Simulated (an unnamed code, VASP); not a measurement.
# Cross-check of SmS between VASP and the unnamed code

One calculation is typed for both programs; each brings its own data sets and cutoff. How far apart do they land?

Calculated with the unnamed code; plane waves, with VASP 6.6.1 beside it; band structure at LDA, band structure at r2SCAN and band structure at LDA, DFT+U.

In doubt: warnings of the run leave room for a lower electronic state, so energies may not be the lowest and differences between runs may mislead; a part-filled 4f shell, where there is one, can sit in one of many states, so energies may not be the lowest and differences between runs may mislead; derivatives with an open 4f shell can jump between states, which bears on forces and vibrations.

## Step 1: Set-up

Symmetry: Fm-3m, No. 225, cubic system. Conventional cell: a = 5.967 Å, b = 5.967 Å, c = 5.967 Å, α = 90.00°, β = 90.00°, γ = 90.00°. Nearest to Sm lie 6 S at 2.98 Å. Nearest to S lie 6 Sm at 2.98 Å. Farther neighbours and most contacts between anions are not listed.

As a file:

```xyz
4
Lattice="0.0000 2.9835 2.9835 2.9835 0.0000 2.9835 5.9670 5.9670 0.0000" Properties=species:S:1:pos:R:3 pbc="T T T"
Sm    2.9835    2.9835    2.9835
Sm    5.9670    5.9670    2.9835
S     0.0000    0.0000    0.0000
S     2.9835    2.9835    0.0000
```

## Step 2: VASP: band structure, LDA

The same path points are solved in both programs, so levels can be compared one by one.

Lines of VASP's logs that name or quote its potential files are left out.

Input file INCAR:

```
SYSTEM = SmS
PREC = Accurate
ENCUT = 400
EDIFF = 1E-06
NELM = 150
ISMEAR = 0
SIGMA = 0.03
LREAL = .FALSE.
ALGO = Normal
GGA = CA
NBANDS = 38
ISPIN = 2
MAGMOM = 5 -5 0 0
LMAXMIX = 6
AMIX = 0.2
BMIX = 1E-04
AMIX_MAG = 0.8
BMIX_MAG = 1E-04
LORBIT = 11
LWAVE = .FALSE.
LCHARG = .FALSE.
KPAR = 4
```

Input file POSCAR:

```
SmS
1.0
    0.0000000000      2.9835000000      2.9835000000
    2.9835000000      0.0000000000      2.9835000000
    5.9670000000      5.9670000000      0.0000000000
Sm S
2 2
Direct
    0.5000000000      0.5000000000      0.2500000000
    0.5000000000      0.5000000000      0.7500000000
    0.0000000000      0.0000000000      0.0000000000
    0.0000000000      0.0000000000      0.5000000000
```

Input file KPOINTS:

```
Automatic mesh
0
Gamma
6 6 6
0 0 0
```

Input file KPOINTS_OPT:

```
Line mode
10
Line-mode
Reciprocal
  0.00000000   0.00000000   0.00000000 GAMMA
  0.00000000   0.50000000   0.50000000 L

  0.00000000   0.50000000   0.50000000 L
 -0.37500000   0.31250000   0.12500000 B1

 -0.31250000   0.31250000   0.50000000 B
  0.00000000   0.00000000   0.50000000 Z

  0.00000000   0.00000000   0.50000000 Z
  0.00000000   0.00000000   0.00000000 GAMMA

  0.00000000   0.00000000   0.00000000 GAMMA
 -0.34375000   0.34375000   0.00000000 X

 -0.34375000   0.31250000   0.31250000 Q
 -0.50000000   0.00000000   0.00000000 F

 -0.50000000   0.00000000   0.00000000 F
 -0.46875000   0.00000000   0.18750000 P1

 -0.46875000   0.00000000   0.18750000 P1
  0.00000000   0.00000000   0.50000000 Z

  0.00000000   0.50000000   0.50000000 L
  0.00000000   0.46875000   0.81250000 P
```

Potentials, in the order of the species: Sm and S (PBE family, release 64).

Started as:

```sh
> mpirun -np 4 vasp_std
```

Numbers of over 12 decimals in the logs are rounded to 6 here.

Log:

```text
[banner, memory and clock lines left out]
running    4 mpi-ranks, on    1 nodes
 distrk:  each k-point on    1 cores,    4 groups
 distr:  one band on    1 cores,    1 groups

 POSCAR found type information on POSCAR SmS
 POSCAR found :  2 types and       4 ions
|                                                                             |
|               ----> ADVICE to this user running VASP <----                  |
|                                                                             |
|     You enforced a specific xc type in the INCAR file but a different       |
|     [... a line on the potential file left out ...]
|     I HOPE YOU KNOW WHAT YOU ARE DOING!                                     |
|                                                                             |

 LDA part: xc-table for (Slater(with rela. corr.)+CA(PZ))
 , standard interpolation
 POSCAR, INCAR and KPOINTS ok, starting setup
 FFT: planning ... GRIDC
 FFT: planning ... GRID_SOFT
 FFT: planning ... GRID
 WAVECAR not read
 entering main loop
       N       E                     dE             d eps       ncg     rms          rms(c)
DAV:   1     0.341721524891E+03    0.34172E+03   -0.12817E+04  6706   0.332E+03
DAV:   2     0.554446337960E+02   -0.28628E+03   -0.24123E+03  6518   0.384E+02
DAV:   3    -0.219158284617E+02   -0.77360E+02   -0.73668E+02  7094   0.173E+02
DAV:   4    -0.322661971651E+02   -0.10350E+02   -0.10214E+02  9140   0.554E+01
DAV:   5    -0.335130659095E+02   -0.12469E+01   -0.12300E+01  9440   0.206E+01    0.432E+01
DAV:   6    -0.370179004019E+02   -0.35048E+01   -0.37129E+00  8706   0.188E+01    0.251E+01
DAV:   7    -0.370119579008E+02    0.59425E-02   -0.44796E+00  8552   0.194E+01    0.195E+01
DAV:   8    -0.369167060303E+02    0.95252E-01   -0.15185E+00  8532   0.112E+01    0.138E+01
DAV:   9    -0.369859072778E+02   -0.69201E-01   -0.11641E+00  8752   0.890E+00    0.818E+00
DAV:  10    -0.369043608199E+02    0.81546E-01   -0.64521E-01  8972   0.741E+00    0.260E+00
DAV:  11    -0.369026643297E+02    0.16965E-02   -0.17014E-01  9432   0.268E+00    0.247E+00
DAV:  12    -0.369022557292E+02    0.40860E-03   -0.12520E-02  9640   0.623E-01    0.233E+00
DAV:  13    -0.368991013012E+02    0.31544E-02   -0.52624E-03  8736   0.627E-01    0.199E+00
DAV:  14    -0.368986395493E+02    0.46175E-03   -0.10547E-01  7880   0.233E+00    0.120E+00
[...]
DAV:  23    -0.369038262129E+02    0.47918E-04   -0.41968E-04  8992   0.193E-01    0.204E-01
DAV:  24    -0.369038204226E+02    0.57903E-05   -0.53596E-05  8992   0.796E-02    0.161E-01
DAV:  25    -0.369038073618E+02    0.13061E-04   -0.12736E-04  8152   0.141E-01    0.790E-02
DAV:  26    -0.369038197325E+02   -0.12371E-04   -0.21986E-05  7160   0.430E-02    0.578E-02
DAV:  27    -0.369038293219E+02   -0.95894E-05   -0.12386E-05  5944   0.357E-02    0.503E-02
DAV:  28    -0.369038364880E+02   -0.71662E-05   -0.12472E-05  5592   0.291E-02    0.425E-02
DAV:  29    -0.369038413389E+02   -0.48509E-05   -0.34791E-05  4904   0.517E-02    0.278E-02
DAV:  30    -0.369038416690E+02   -0.33009E-06   -0.50708E-06  4808   0.221E-02
   1 F= -.36903842E+02 E0= -.36896491E+02  d E =-.147004E-01  mag=    -0.0000
 Start KPOINTS_OPT (optional k-point list driver)
k-point batch [1-32\90]
       N       E                     dE             ncg
DAV:   1     0.243764914897E+04   -0.23335E+05     6780
DAV:   2    -0.690085213492E+04   -0.93385E+04     6490
DAV:   3    -0.922185404948E+04   -0.23210E+04     7358
DAV:   4    -0.952630060362E+04   -0.30445E+03     9210
DAV:   5    -0.956792043705E+04   -0.41620E+02     9402
DAV:   6    -0.957390193555E+04   -0.59815E+01     8720
DAV:   7    -0.957475240298E+04   -0.85047E+00     8492
DAV:   8    -0.957488590366E+04   -0.13350E+00     8640
DAV:   9    -0.957489858886E+04   -0.12685E-01     8424
DAV:  10    -0.957490105278E+04   -0.24639E-02     8624
DAV:  11    -0.957490134418E+04   -0.29139E-03     8464
DAV:  12    -0.957490140601E+04   -0.61832E-04     7536
DAV:  13    -0.957490141349E+04   -0.74806E-05     6128
DAV:  14    -0.957490141478E+04   -0.12867E-05     5368
DAV:  15    -0.957490141511E+04   -0.33241E-06     5112
[...]
k-point batch [65-90\90]
       N       E                     dE             ncg
DAV:   1     0.878457812627E+04   -0.23306E+05     5482
DAV:   2     0.124568266622E+04   -0.75389E+04     5322
DAV:   3    -0.610018173237E+03   -0.18557E+04     5916
DAV:   4    -0.849711746109E+03   -0.23969E+03     7482
DAV:   5    -0.881030690704E+03   -0.31319E+02     7608
DAV:   6    -0.885843238743E+03   -0.48125E+01     7136
DAV:   7    -0.886443697568E+03   -0.60046E+00     6736
DAV:   8    -0.886541091261E+03   -0.97394E-01     7104
DAV:   9    -0.886549490467E+03   -0.83992E-02     6688
DAV:  10    -0.886551219816E+03   -0.17293E-02     7080
DAV:  11    -0.886551411547E+03   -0.19173E-03     6416
DAV:  12    -0.886551454277E+03   -0.42730E-04     5744
DAV:  13    -0.886551458800E+03   -0.45231E-05     4824
DAV:  14    -0.886551459570E+03   -0.76906E-06     4240
```

Parts of OUTCAR (step 2):

```text
ion  position               nearest neighbor table
   1  0.500  0.500  0.250-   3 2.98   3 2.98   4 2.98   3 2.98   4 2.98   4 2.98
   2  0.500  0.500  0.750-   4 2.98   3 2.98   4 2.98   3 2.98   4 2.98   3 2.98
   3  0.000  0.000  0.000-   2 2.98   1 2.98   2 2.98   1 2.98   2 2.98   1 2.98
   4  0.000  0.000  0.500-   1 2.98   1 2.98   2 2.98   1 2.98   2 2.98   2 2.98

  LATTYP: Found a trigonal (rhomboedric) cell.
 ALAT       =     7.3080526476
 COS(alpha) =     0.8333333333

 Subroutine GETGRP returns: Found 12 space group operations
 (whereof 12 operations were pure point group operations)

The static configuration has the point symmetry D_3d.

 Found     32 irreducible k-points:

   k-points           NKPTS =     32   k-points in BZ     NKDIM =     32   number of bands    NBANDS=     38

   dimension x,y,z NGX =    28 NGY =   28 NGZ =   56
   dimension x,y,z NGXF=    56 NGYF=   56 NGZF=  112

   ENCUT  =  400.0 eV  29.40 Ry    5.42 a.u.   6.88  6.88 13.76*2*pi/ulx,y,z

   NELECT =      44.0000    total number of electrons

 k-points in reciprocal lattice and weights: Automatic mesh
   0.00000000  0.00000000  0.00000000       0.005
   0.16666667  0.00000000  0.00000000       0.028
   0.33333333  0.00000000  0.00000000       0.028
   0.50000000  0.00000000  0.00000000       0.014
   0.16666667  0.16666667  0.00000000       0.028
   0.33333333  0.16666667  0.00000000       0.056
   0.50000000  0.16666667  0.00000000       0.056
  -0.33333333  0.16666667  0.00000000       0.056
  -0.16666667  0.16666667  0.00000000       0.028
[...]
0.00000000  0.00000000  0.50000000       0.005
   0.50000000  0.00000000  0.50000000       0.014

 average (electrostatic) potential at core
       1 -39.8128       2 -39.8128       3 -87.7312       4 -87.7312

 E-fermi :   3.9982

 spin component 1
 k-point     1 :       0.0000    0.0000    0.0000
  band No.  band energies     occupation
    ...
     16       1.4116      1.00000
     17       3.8424      1.00000
     18       3.8424      1.00000
     19       3.8750      1.00000
     20       3.9225      0.99982
     21       4.0279      0.08044
     22       4.1416      0.00000
     23       4.1416      0.00000
     24       5.0995      0.00000
     25       5.2504      0.00000
    ...

 k-point     2 :       0.1667    0.0000    0.0000
  band No.  band energies     occupation
    ...
     17       3.8130      1.00000
     18       3.8395      1.00000
     19       3.8728      1.00000
     20       3.8937      1.00000
     21       3.9316      0.99915
     22       4.0221      0.12933
     23       4.0596      0.00188
     24       5.3085      0.00000
     25       5.5367      0.00000
     26       5.7110      0.00000
    ...

 k-point     3 :       0.3333    0.0000    0.0000
  band No.  band energies     occupation
    ...
     18       3.8258      1.00000
     19       3.8609      1.00000
     20       3.8661      1.00000
     21       3.8759      1.00000
     22       3.9633      0.94994
     23       4.0472      0.01048
     24       4.2981      0.00000
     25       5.8989      0.00000
     26       6.7746      0.00000
     27       6.8399      0.00000
    ...

 k-point     4 :       0.5000    0.0000    0.0000
  band No.  band energies     occupation
    ...
     18       3.8121      1.00000
     19       3.8468      1.00000
     20       3.8577      1.00000
     21       3.8856      1.00000
     22       3.9153      0.99995
     23       4.0089      0.30588
     24       4.0756      0.00013
     25       6.6783      0.00000
     26       7.3091      0.00000
     27       7.3335      0.00000
    ...

 k-point     5 :       0.1667    0.1667    0.0000
  band No.  band energies     occupation
    ...
     17       3.8271      1.00000
     18       3.8288      1.00000
     19       3.8550      1.00000
     20       3.8943      1.00000
     21       3.9444      0.99438
     22       4.0273      0.08493
     23       4.0894      0.00001
     24       4.6474      0.00000
     25       5.8049      0.00000
     26       5.9937      0.00000
    ...

 k-point     6 :       0.3333    0.1667    0.0000
  band No.  band energies     occupation
    ...
     18       3.8337      1.00000
     19       3.8398      1.00000
     20       3.8735      1.00000
     21       3.8973      1.00000
     22       3.9581      0.97050
     23       4.0140      0.22775
     24       4.8054      0.00000
     25       5.0442      0.00000
     26       6.8036      0.00000
     27       6.9978      0.00000
    ...

  Total       -5.9225478     -5.9225478     -5.9225478      0.0940394     -0.0940394     -0.0940394
  in kB      -89.3266488    -89.3266488    -89.3266488      1.4183458     -1.4183458     -1.4183458
  external PRESSURE =     -89.3266488 kB  Pullay stress =       0.0000000 kB

  energy-cutoff  :      400.00
  volume of cell :      106.23
      direct lattice vectors                 reciprocal lattice vectors
     0.000000000  2.983500000  2.983500000    -0.167588403  0.167588403  0.167588403
     2.983500000  0.000000000  2.983500000     0.167588403 -0.167588403  0.167588403
     5.967000000  5.967000000  0.000000000     0.083794201  0.083794201 -0.083794201

 POSITION                                       TOTAL-FORCE (eV/Angst)
 -----------------------------------------------------------------------------------
      2.98350      2.98350      2.98350        -0.000000     -0.000000     -0.000000
      5.96700      5.96700      2.98350        -0.000000      0.000000      0.000000
      0.00000      0.00000      0.00000         0.000000      0.000000      0.000000
      2.98350      2.98350      0.00000         0.000000      0.000000      0.000000
 -----------------------------------------------------------------------------------
    total drift:                                0.000000      0.000000      0.000000

  FREE ENERGIE OF THE ION-ELECTRON SYSTEM (eV)
  ---------------------------------------------------
  free  energy   TOTEN  =       -36.9038416690 eV

  energy  without entropy=      -36.8891412367  energy(sigma->0) =      -36.89649145

 total charge
# of ion       s       p       d       f       tot
--------------------------------------------------
    1        2.010   5.613   0.338   5.581  13.541
    2        2.010   5.613   0.338   5.581  13.541
    3        1.309   2.379   0.000   0.000   3.687
    4        1.309   2.379   0.000   0.000   3.687
--------------------------------------------------
tot          6.637  15.983   0.675  11.161  34.457

 magnetization (x)
# of ion       s       p       d       f       tot
--------------------------------------------------
    1       -0.010  -0.067   0.048   5.539   5.509
    2        0.010   0.067  -0.048  -5.539  -5.509
    3        0.000   0.000   0.000   0.000   0.000
    4        0.000   0.000   0.000   0.000   0.000
--------------------------------------------------
tot          0.000   0.000   0.000   0.000   0.000

[... 1 further part left out ...]
```

The magnetic state follows from one typed start and may not be the lowest. Without U or exact exchange the f electrons of Sm come out too delocalised, which can shrink the cell and pin f bands at the Fermi level.

[end of part 1 of 3]

[Lines on the potential files, build, host, timing and source positions are cut from VASP's logs without a mark.]

[Logs are printed without paths, hosts, clocks, repeated set-up lines and the standing remarks that a program may print on its own settings, such as how far it seeks lower states.]

[Hosts, paths, dates, database ids (printed as entryN), source tags and the programs' standing remarks are cut or masked in the printed files.]
